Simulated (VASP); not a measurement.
# CuH2PbSO6 (Linarite): structure and properties in VASP, part 6 of 7

How well does rev-vdW-DF2 reproduce what experiment finds for CuH2PbSO6 (Linarite)? The cell is relaxed first, and properties follow on it. The start is a cell from a database of measured crystal structures.

VASP 6.6.1; rev-vdW-DF2, no spin polarisation; plane waves and PAW (Cu, H, Pb_d, S, O).

Still holding for the runs below: This run has no spin polarisation, although Cu can carry a moment. The k-mesh is coarse for a metal. Oxides and halides of Cu are often magnetic insulators, and a metal at this level, without U or exact exchange, may be an artefact.

So far. Step 6 (Total and projected DOS (rev-vdW-DF2)): The finer mesh and the other smearing move the Fermi level by -0.01 eV from the 5×4×2 run, a small shift, which tests the Fermi level alone. Of the states within 0.3 eV of the Fermi level, the largest shares in the PAW spheres are Cu d 59 % and O p 28 %. The rest lies in smaller channels or between the spheres. Step 7 (Volume scan with rev-vdW-DF2): The pressure here is 9.26 GPa.

**8. Volume scan with rev-vdW-DF2 (run 2)**

INCAR

```
SYSTEM = CuH2PbSO6
PREC = Accurate
ENCUT = 520
EDIFF = 1E-06
NELM = 100
ISMEAR = 0
SIGMA = 0.05
LREAL = Auto
ALGO = Fast
GGA = MK
AGGAC = 0
LUSE_VDW = .TRUE.
PARAM1 = 0.1234
PARAM2 = 0.711357
ZAB_VDW = -1.8867
LASPH = .TRUE.
NBANDS = 91
LORBIT = 11
LWAVE = .FALSE.
LCHARG = .FALSE.
KPAR = 4
NCORE = 2
ISIF = 2
```

POSCAR

```
CuH2PbSO6
1.0
    4.5815669215      0.0000000000     -0.1061507889
    0.0000000000      5.6247406788      0.0000000000
   -2.2894542436      0.0000000000      9.4298625835
Cu H Pb S O
2 4 2 2 12
Direct
    0.0000000000      0.0000000000      0.0000000000
    0.0000000000      0.5000000000      0.0000000000
    0.4037431406      0.7500000000      0.9493046893
    0.5962568594      0.2500000000      0.0506953107
    0.7562719222      0.7500000000      0.1398283518
    0.2437280778      0.2500000000      0.8601716482
    0.9932437185      0.7500000000      0.6569237892
    0.0067562815      0.2500000000      0.3430762108
    0.4552029634      0.7500000000      0.3346837306
    0.5447970366      0.2500000000      0.6653162694
    0.4284602513      0.7500000000      0.4813616136
    0.5715397487      0.2500000000      0.5186383864
    0.7782025579      0.7500000000      0.3336351428
    0.2217974421      0.2500000000      0.6663648572
    0.6858352712      0.4649163271      0.7429790132
    0.3141647288      0.9649163271      0.2570209868
    0.3141647288      0.5350836729      0.2570209868
    0.6858352712      0.0350836729      0.7429790132
    0.7500020058      0.7500000000      0.0381010213
    0.2499979942      0.2500000000      0.9618989787
    0.1778113457      0.7500000000      0.9091390899
    0.8221886543      0.2500000000      0.0908609101
```

KPOINTS

```
Automatic mesh
0
Gamma
5 4 2
0 0 0
```

PAW data sets: Cu, H, Pb_d, S and O (PBE family, release 64).

Command:

```
> mpirun -np 8 vasp_std
```

The log of the run:

```text
[... set-up lines as in an earlier step ...]
 entering main loop
       N       E                     dE             d eps       ncg     rms          rms(c)
DAV:   1     0.206408539854E+04    0.20641E+04   -0.62256E+04  3284   0.179E+03
DAV:   2     0.293667427445E+03   -0.17704E+04   -0.16293E+04  3588   0.522E+02
DAV:   3    -0.762965646456E+02   -0.36996E+03   -0.35251E+03  3603   0.251E+02
DAV:   4    -0.110473738944E+03   -0.34177E+02   -0.33655E+02  4968   0.807E+01
DAV:   5    -0.111389599328E+03   -0.91586E+00   -0.90880E+00  5248   0.161E+01    0.661E+01
RMM:   6    -0.918746775835E+02    0.19515E+02   -0.85182E+01  4403   0.458E+01    0.329E+01
RMM:   7    -0.935424068797E+02   -0.16677E+01   -0.56492E+01  4664   0.312E+01    0.202E+01
RMM:   8    -0.908159547747E+02    0.27265E+01   -0.95289E+00  4494   0.181E+01    0.664E+00
RMM:   9    -0.907235279973E+02    0.92427E-01   -0.27442E+00  4502   0.704E+00    0.172E+00
RMM:  10    -0.907271943375E+02   -0.36663E-02   -0.72385E-01  4837   0.281E+00    0.679E-01
RMM:  11    -0.907244078743E+02    0.27865E-02   -0.15007E-01  4842   0.154E+00    0.470E-01
RMM:  12    -0.907230106819E+02    0.13972E-02   -0.34999E-02  5234   0.912E-01    0.254E-01
RMM:  13    -0.907226297381E+02    0.38094E-03   -0.17944E-02  5311   0.434E-01    0.586E-02
RMM:  14    -0.907228684812E+02   -0.23874E-03   -0.37084E-03  5416   0.231E-01    0.436E-02
RMM:  15    -0.907229311768E+02   -0.62696E-04   -0.11702E-03  5563   0.110E-01    0.176E-02
RMM:  16    -0.907229552990E+02   -0.24122E-04   -0.37218E-04  5363   0.656E-02    0.729E-03
RMM:  17    -0.907229688526E+02   -0.13554E-04   -0.16488E-04  5005   0.413E-02    0.338E-03
RMM:  18    -0.907229754153E+02   -0.65627E-05   -0.80650E-05  4725   0.259E-02    0.225E-03
RMM:  19    -0.907229781015E+02   -0.26862E-05   -0.33545E-05  4247   0.169E-02    0.185E-03
RMM:  20    -0.907229794682E+02   -0.13666E-05   -0.16982E-05  3910   0.110E-02    0.195E-03
RMM:  21    -0.907229801765E+02   -0.70830E-06   -0.85620E-06  3489   0.799E-03
   1 F= -.90722980E+02 E0= -.90715838E+02  d E =-.142844E-01
```

Wall time 2.3 min (8 MPI ranks of Intel Xeon 6975P-C (Granite Rapids), shared host); peak memory 4.9 GiB; 18 min of CPU time.

OUTCAR, selected parts (step 8):

```text
   ENCUT  =  520.0 eV  38.22 Ry    6.18 a.u.   8.52 10.46 18.04*2*pi/ulx,y,z

   NELECT =     138.0000    total number of electrons

 E-fermi :   4.4175

 k-point     1 :       0.0000    0.0000    0.0000
  band No.  band energies     occupation
    ...
     64       2.4977      2.00000
     65       2.5608      2.00000
     66       2.6959      2.00000
     67       3.0271      2.00000
     68       3.1925      2.00000
     69       4.4901      0.04011
     70       4.8572      0.00000
     71       7.5744      0.00000
     72       7.7639      0.00000
     73       7.9252      0.00000
    ...

Total vdW correction in eV:     24.7332984

  Total        9.0977897      8.3607888      8.9699021      0.0000000      0.0000000     -0.6746873
  in kB       60.3218220     55.4352243     59.4738782      0.0000000      0.0000000     -4.4734344
  external PRESSURE =      58.4103081 kB  Pullay stress =       0.0000000 kB

 POSITION                                       TOTAL-FORCE (eV/Angst)
 -----------------------------------------------------------------------------------
      0.00000      0.00000      0.00000         0.000000     -0.000000      0.000000
      0.00000      2.81237      0.00000         0.000000     -0.000000      0.000000
     -0.32361      4.21856      8.90896         0.444237      0.000000      0.146504
      2.61573      1.40619      0.41476        -0.444237     -0.000000     -0.146504
      3.14478      4.21856      1.23828        -0.122449     -0.000000      0.546833
     -0.85267      1.40619      8.08543         0.122449     -0.000000     -0.546833
      3.04662      4.21856      6.08927         0.198602     -0.000000     -0.207713
     -0.75450      1.40619      3.23444        -0.198602     -0.000000      0.207713
      1.31930      4.21856      3.10770         0.038269      0.000000     -0.054952
      0.97281      1.40619      6.21601        -0.038269     -0.000000      0.054952
      0.86096      4.21856      4.49369        -0.335870     -0.000000      0.884423
      1.43115      1.40619      4.83002         0.335870     -0.000000     -0.884423
      2.80154      4.21856      3.06353         0.887379     -0.000000     -0.028958
     -0.50943      1.40619      6.26019        -0.887379      0.000000      0.028958
      1.44118      2.61503      6.93339         0.193479      0.652933      0.457054
      0.85093      5.42740      2.39032        -0.193479      0.652933     -0.457054
      0.85093      3.00971      2.39032        -0.193479     -0.652933     -0.457054
      1.44118      0.19734      6.93339         0.193479     -0.652933      0.457054
      3.34895      4.21856      0.27967        -0.199370      0.000000     -0.370822
     -1.05684      1.40619      9.04404         0.199370     -0.000000      0.370822
     -1.26678      4.21856      8.55418        -0.180285     -0.000000     -0.267628
      3.55889      1.40619      0.76953         0.180285     -0.000000      0.267628
 -----------------------------------------------------------------------------------
    total drift:                               -0.000000      0.000000      0.000000

  FREE ENERGIE OF THE ION-ELECTRON SYSTEM (eV)
  ---------------------------------------------------
  free  energy   TOTEN  =       -90.7229801765 eV

  energy  without entropy=      -90.7086957940  energy(sigma->0) =      -90.71583799

Total vdW correction in eV:     24.7333997

[... 4 parts as in an earlier step ...]

[... 12 further parts left out ...]
```

This step gave:

```yaml
free_energy_toten: -90.7230 eV
energy_at_zero_smearing: -90.7158 eV
fermi_energy: 4.418 eV
pressure: 5.841 GPa
```

Force by atom:

```
atom  x (eV/Å)  y (eV/Å)  z (eV/Å)   size
 Cu1     0.000     0.000     0.000  0.000
 Cu2     0.000     0.000     0.000  0.000
  H3     0.444     0.000     0.147  0.468
  H4    -0.444     0.000    -0.147  0.468
  H5    -0.122     0.000     0.547  0.560
  H6     0.122     0.000    -0.547  0.560
 Pb7     0.199     0.000    -0.208  0.287
 Pb8    -0.199     0.000     0.208  0.287
  S9     0.038     0.000    -0.055  0.067
 S10    -0.038     0.000     0.055  0.067
 O11    -0.336     0.000     0.884  0.946
 O12     0.336     0.000    -0.884  0.946
 O13     0.887     0.000    -0.029  0.888
 O14    -0.887     0.000     0.029  0.888
 O15     0.193     0.653     0.457  0.820
 O16    -0.193     0.653    -0.457  0.820
 O17    -0.193    -0.653    -0.457  0.820
 O18     0.193    -0.653     0.457  0.820
 O19    -0.199     0.000    -0.371  0.421
 O20     0.199     0.000     0.371  0.421
 O21    -0.180     0.000    -0.268  0.323
 O22     0.180     0.000     0.268  0.323
```

The pressure falls from 9.26 to 5.84 GPa.

The run ends at a pressure of 5.84 GPa, with forces up to 0.95 eV/Å.

**9. Volume scan with rev-vdW-DF2 (run 3)**

INCAR is that of step 8.

POSCAR, as its differences from that of step 8:

```diff
@@ -2,5 +2,5 @@
 1.0
-    4.5815669215      0.0000000000     -0.1061507889
-    0.0000000000      5.6247406788      0.0000000000
-   -2.2894542436      0.0000000000      9.4298625835
+    4.6131649332      0.0000000000     -0.1068828864
+    0.0000000000      5.6635332197      0.0000000000
+   -2.3052440822      0.0000000000      9.4948981737
 Cu H Pb S O
```

KPOINTS is that of step 8.

Command:

```
> mpirun -np 8 vasp_std
```

The log of the run:

```text
[... set-up lines as in an earlier step ...]
 entering main loop
       N       E                     dE             d eps       ncg     rms          rms(c)
DAV:   1     0.206545624239E+04    0.20655E+04   -0.62191E+04  3284   0.179E+03
DAV:   2     0.299970702202E+03   -0.17655E+04   -0.16247E+04  3604   0.518E+02
DAV:   3    -0.755190690850E+02   -0.37549E+03   -0.35742E+03  3679   0.250E+02
DAV:   4    -0.110547457368E+03   -0.35028E+02   -0.34501E+02  4944   0.817E+01
[...]
RMM:  19    -0.908677620790E+02   -0.24205E-05   -0.30890E-05  4267   0.162E-02    0.182E-03
RMM:  20    -0.908677631914E+02   -0.11124E-05   -0.14408E-05  3893   0.106E-02    0.151E-03
RMM:  21    -0.908677638181E+02   -0.62675E-06   -0.78270E-06  3490   0.836E-03
   1 F= -.90867764E+02 E0= -.90860740E+02  d E =-.140473E-01
```

The job ended after 2.7 min (8 MPI ranks; peak memory 5.2 GiB; 22 min of CPU time).

From OUTCAR (step 9):

```text
  Total        4.3774045      3.9994364      4.3400640      0.0000000      0.0000000     -0.3233600
  in kB       28.4315408     25.9766123     28.1890116      0.0000000      0.0000000     -2.1002453
  external PRESSURE =      27.5323882 kB  Pullay stress =       0.0000000 kB

 POSITION                                       TOTAL-FORCE (eV/Angst)
 -----------------------------------------------------------------------------------
      0.00000      0.00000      0.00000         0.000000     -0.000000      0.000000
      0.00000      2.83177      0.00000         0.000000     -0.000000      0.000000
     -0.32585      4.24765      8.97040         0.214401      0.000000      0.073807
      2.63377      1.41588      0.41762        -0.214401     -0.000000     -0.073807
      3.16647      4.24765      1.24682        -0.056027     -0.000000      0.265168
     -0.85855      1.41588      8.14119         0.056027     -0.000000     -0.265168
      3.06763      4.24765      6.13126         0.100047     -0.000000     -0.100173
     -0.75971      1.41588      3.25675        -0.100047      0.000000      0.100173
      1.32840      4.24765      3.12913         0.022014     -0.000000     -0.029341
      0.97952      1.41588      6.25888        -0.022014     -0.000000      0.029341
      0.86690      4.24765      4.52468        -0.159757     -0.000000      0.419972
      1.44102      1.41588      4.86333         0.159757      0.000000     -0.419972
      2.82087      4.24765      3.08466         0.427057     -0.000000     -0.013275
     -0.51295      1.41588      6.30336        -0.427057      0.000000      0.013275
[...]
-----------------------------------------------------------------------------------
    total drift:                               -0.000000     -0.000000      0.000000

  FREE ENERGIE OF THE ION-ELECTRON SYSTEM (eV)
  ---------------------------------------------------
  free  energy   TOTEN  =       -90.8677638181 eV

  energy  without entropy=      -90.8537165597  energy(sigma->0) =      -90.86074019

[... 1 part as in an earlier step ...]

[... 2 further parts left out ...]
[key lines of the parts left out:]
E-fermi :   4.1606
```

The pressure falls from 5.84 to 2.75 GPa.

The run ends at a pressure of 2.75 GPa, with forces up to 0.45 eV/Å.

**10. Volume scan with rev-vdW-DF2 (run 4)**

INCAR is that of step 9.

POSCAR, as its differences from that of step 9:

```diff
@@ -2,5 +2,5 @@
 1.0
-    4.6131649332      0.0000000000     -0.1068828864
-    0.0000000000      5.6635332197      0.0000000000
-   -2.3052440822      0.0000000000      9.4948981737
+    4.6443359121      0.0000000000     -0.1076050900
+    0.0000000000      5.7018014969      0.0000000000
+   -2.3208205282      0.0000000000      9.5590548372
 Cu H Pb S O
```

KPOINTS is that of step 9.

Command:

```
> mpirun -np 8 vasp_std
```

The log of the run:

```text
[... set-up lines as in an earlier step ...]
 entering main loop
       N       E                     dE             d eps       ncg     rms          rms(c)
DAV:   1     0.205868877770E+04    0.20587E+04   -0.61804E+04  3284   0.177E+03
DAV:   2     0.295392874793E+03   -0.17633E+04   -0.16244E+04  3604   0.518E+02
DAV:   3    -0.752854449172E+02   -0.37068E+03   -0.35338E+03  3598   0.249E+02
DAV:   4    -0.110583955508E+03   -0.35299E+02   -0.34746E+02  4984   0.808E+01
[...]
RMM:  19    -0.909202129309E+02   -0.26393E-05   -0.32776E-05  4236   0.164E-02    0.157E-03
RMM:  20    -0.909202141496E+02   -0.12186E-05   -0.15375E-05  3830   0.110E-02    0.161E-03
RMM:  21    -0.909202147398E+02   -0.59027E-06   -0.79249E-06  3420   0.789E-03
   1 F= -.90920215E+02 E0= -.90913352E+02  d E =-.137264E-01
```

Wall time 2.5 min (8 MPI ranks); peak memory 5.3 GiB; 20 min of CPU time.

From OUTCAR (step 10):

```text
  Total       -0.0024025     -0.0076277      0.0496218      0.0000000      0.0000000     -0.0052252
  in kB       -0.0152923     -0.0485517      0.3158512      0.0000000      0.0000000     -0.0332590
  external PRESSURE =       0.0840024 kB  Pullay stress =       0.0000000 kB

 POSITION                                       TOTAL-FORCE (eV/Angst)
 -----------------------------------------------------------------------------------
      0.00000      0.00000      0.00000         0.000000      0.000000     -0.000000
      0.00000      2.85090      0.00000         0.000000      0.000000     -0.000000
     -0.32805      4.27635      9.03101        -0.002275      0.000000      0.005457
      2.65156      1.42545      0.42044         0.002275      0.000000     -0.005457
      3.18786      4.27635      1.25525         0.006638      0.000000     -0.000041
     -0.86435      1.42545      8.19620        -0.006638      0.000000      0.000041
      3.08836      4.27635      6.17269        -0.003465      0.000000      0.002803
     -0.76484      1.42545      3.27876         0.003465     -0.000000     -0.002803
      1.33737      4.27635      3.15028         0.003932      0.000000      0.002901
      0.98614      1.42545      6.30117        -0.003932      0.000000     -0.002901
      0.87276      4.27635      4.55526         0.003496      0.000000      0.000330
      1.45076      1.42545      4.89619        -0.003496      0.000000     -0.000330
      2.83993      4.27635      3.10550         0.000568      0.000000     -0.001640
     -0.51641      1.42545      6.34595        -0.000568      0.000000      0.001640
[...]
-----------------------------------------------------------------------------------
    total drift:                               -0.000000     -0.000000      0.000000

  FREE ENERGIE OF THE ION-ELECTRON SYSTEM (eV)
  ---------------------------------------------------
  free  energy   TOTEN  =       -90.9202147398 eV

  energy  without entropy=      -90.9064883501  energy(sigma->0) =      -90.91335154

[... 2 parts as in an earlier step ...]

[... 1 further part left out ...]
[key lines of the parts left out:]
E-fermi :   3.9134
```

The pressure falls from 2.75 to 0.01 GPa.

The run ends at a pressure of 0.01 GPa, with forces up to 0.014 eV/Å.

**11. Volume scan with rev-vdW-DF2 (run 5)**

INCAR is that of step 10.

POSCAR, as its differences from that of step 10:

```diff
@@ -2,5 +2,5 @@
 1.0
-    4.6443359121      0.0000000000     -0.1076050900
-    0.0000000000      5.7018014969      0.0000000000
-   -2.3208205282      0.0000000000      9.5590548372
+    4.6750939999      0.0000000000     -0.1083177273
+    0.0000000000      5.7395628722      0.0000000000
+   -2.3361906485      0.0000000000      9.6223616811
 Cu H Pb S O
```

KPOINTS is that of step 10.

Command:

```
> mpirun -np 8 vasp_std
```

The log of the run:

```text
[... set-up lines as in an earlier step ...]
 entering main loop
       N       E                     dE             d eps       ncg     rms          rms(c)
DAV:   1     0.204341641214E+04    0.20434E+04   -0.61966E+04  3292   0.176E+03
DAV:   2     0.297666306023E+03   -0.17458E+04   -0.16051E+04  3572   0.512E+02
DAV:   3    -0.750242241401E+02   -0.37269E+03   -0.35429E+03  3725   0.248E+02
DAV:   4    -0.110570881897E+03   -0.35547E+02   -0.34997E+02  5016   0.818E+01
[...]
RMM:  19    -0.908897164174E+02   -0.26204E-05   -0.32513E-05  4267   0.161E-02    0.128E-03
RMM:  20    -0.908897176459E+02   -0.12285E-05   -0.15371E-05  3888   0.110E-02    0.110E-03
RMM:  21    -0.908897182350E+02   -0.58911E-06   -0.79048E-06  3486   0.802E-03
   1 F= -.90889718E+02 E0= -.90883025E+02  d E =-.133863E-01
```

Wall time 2.8 min (8 MPI ranks); peak memory 5.8 GiB.

From OUTCAR (step 11):

```text
  Total       -4.0889777     -3.7534293     -3.9485386      0.0000000      0.0000000      0.2717514
  in kB      -25.5166912    -23.4227487    -24.6403006      0.0000000      0.0000000      1.6958265
  external PRESSURE =     -24.5265802 kB  Pullay stress =       0.0000000 kB

 POSITION                                       TOTAL-FORCE (eV/Angst)
 -----------------------------------------------------------------------------------
      0.00000      0.00000      0.00000        -0.000000      0.000000      0.000000
      0.00000      2.86978      0.00000        -0.000000      0.000000      0.000000
     -0.33022      4.30467      9.09082        -0.207294     -0.000000     -0.059097
      2.66912      1.43489      0.42322         0.207294      0.000000      0.059097
      3.20898      4.30467      1.26356         0.065694      0.000000     -0.250149
     -0.87007      1.43489      8.25048        -0.065694      0.000000      0.250149
      3.10881      4.30467      6.21357        -0.085762      0.000000      0.082526
     -0.76991      1.43489      3.30047         0.085762      0.000000     -0.082526
      1.34623      4.30467      3.17114        -0.009403      0.000000      0.026123
      0.99267      1.43489      6.34290         0.009403     -0.000000     -0.026123
      0.87854      4.30467      4.58543         0.153576      0.000000     -0.387336
      1.46036      1.43489      4.92862        -0.153576      0.000000      0.387336
      2.85873      4.30467      3.12606        -0.397112      0.000000      0.007992
     -0.51983      1.43489      6.38798         0.397112      0.000000     -0.007992
[...]
-----------------------------------------------------------------------------------
    total drift:                               -0.000000     -0.000000      0.000000

  FREE ENERGIE OF THE ION-ELECTRON SYSTEM (eV)
  ---------------------------------------------------
  free  energy   TOTEN  =       -90.8897182350 eV

  energy  without entropy=      -90.8763319638  energy(sigma->0) =      -90.88302510

[... 1 part as in an earlier step ...]

[... 2 further parts left out ...]
[key lines of the parts left out:]
E-fermi :   3.6756
```

The pressure falls from 0.01 to -2.45 GPa.

The run ends at a pressure of -2.45 GPa, with forces up to 0.42 eV/Å.

[end of part 6 of 7]

[Lines on the potential files, build, host, timing and source positions are cut from VASP's logs without a mark.]

[Logs are printed without paths, hosts, clocks, repeated set-up lines and the standing remarks that a program may print on its own settings, such as how far it seeks lower states.]

[Hosts, paths, dates, database ids (printed as entryN), source tags and the programs' standing remarks are cut or masked in the printed files.]

[A measured line is paired with the nearest computed mode of its activity, which favours agreement.]

[In band tables of VASP the shares of atoms and orbitals are scaled to a sum of 1 inside the atoms' spheres.]
